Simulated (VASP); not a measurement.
# RbSr3: single point with PBEsol

Crystal: RbSr3.

```
Rb Sr
1.0
     6.24739    0.00000    0.00000
     0.00000    6.24739    0.00000
     0.00000    0.00000    6.24739
Rb Sr
1 3
Direct
  0.00000 0.00000 0.00000
  0.00000 0.50000 0.49200
  0.50000 0.00000 0.50000
  0.50000 0.50000 0.00000
```

| Property | Result |
| --- | --- |
| Program | VASP 6.6.1 |
| Task | single point |
| Functional | PBEsol |
| Potentials or basis | VASP PAW PBE potentials, release 64 (Rb_sv, Sr_sv) |
| Cutoff | 520 eV |
| k mesh | 4 × 4 × 4 |
| Occupations | methfessel-paxton, width 0.1 eV |
| Spin | no spin polarisation |

```json
{"Pressure": "-0.5 GPa", "Largest force": "0.064 eV/Å"}
```

Forces on the atoms (eV/Å):
```
Rb   0.000  0.000 -0.028
Sr   0.000  0.000  0.064
Sr   0.000  0.000 -0.009
Sr   0.000  0.000 -0.027
```

Levels at points of the mesh, in eV from the Fermi level:
```
           k point  band 17  band 18  band 19  band 20  band 21  band 22  band 23  band 24
(0.00, 0.00, 0.00)    -3.25    -0.33    -0.33    -0.30     0.61     0.61     0.61     1.17
(0.50, 0.00, 0.00)    -2.23    -1.92     0.26     0.45     0.82     0.82     0.85     0.85
(0.00, 0.50, 0.00)    -2.23    -1.92     0.26     0.45     0.82     0.82     0.85     0.85
(0.00, 0.00, 0.50)    -2.23    -1.92     0.26     0.44     0.81     0.82     0.85     0.85
(0.50, 0.50, 0.00)    -1.31    -1.16    -1.16    -0.68     0.76     1.13     1.13     1.21
(0.00, 0.50, 0.50)    -1.31    -1.16    -1.16    -0.68     0.76     1.13     1.13     1.21
(0.50, 0.00, 0.50)    -1.31    -1.16    -1.16    -0.68     0.76     1.13     1.14     1.21
(0.50, 0.50, 0.50)    -0.98    -0.98    -0.98    -0.32    -0.05     0.39     0.39     0.39
```

Run time: 99 s on 1 thread of Intel(R) Xeon(R) Platinum 8375C CPU @ 2.90GHz (Ice Lake), with other jobs on the host, peak memory 0.42 GiB.

Caveat: the PAW data sets were made with another functional, which shifts forces and pressure a little.
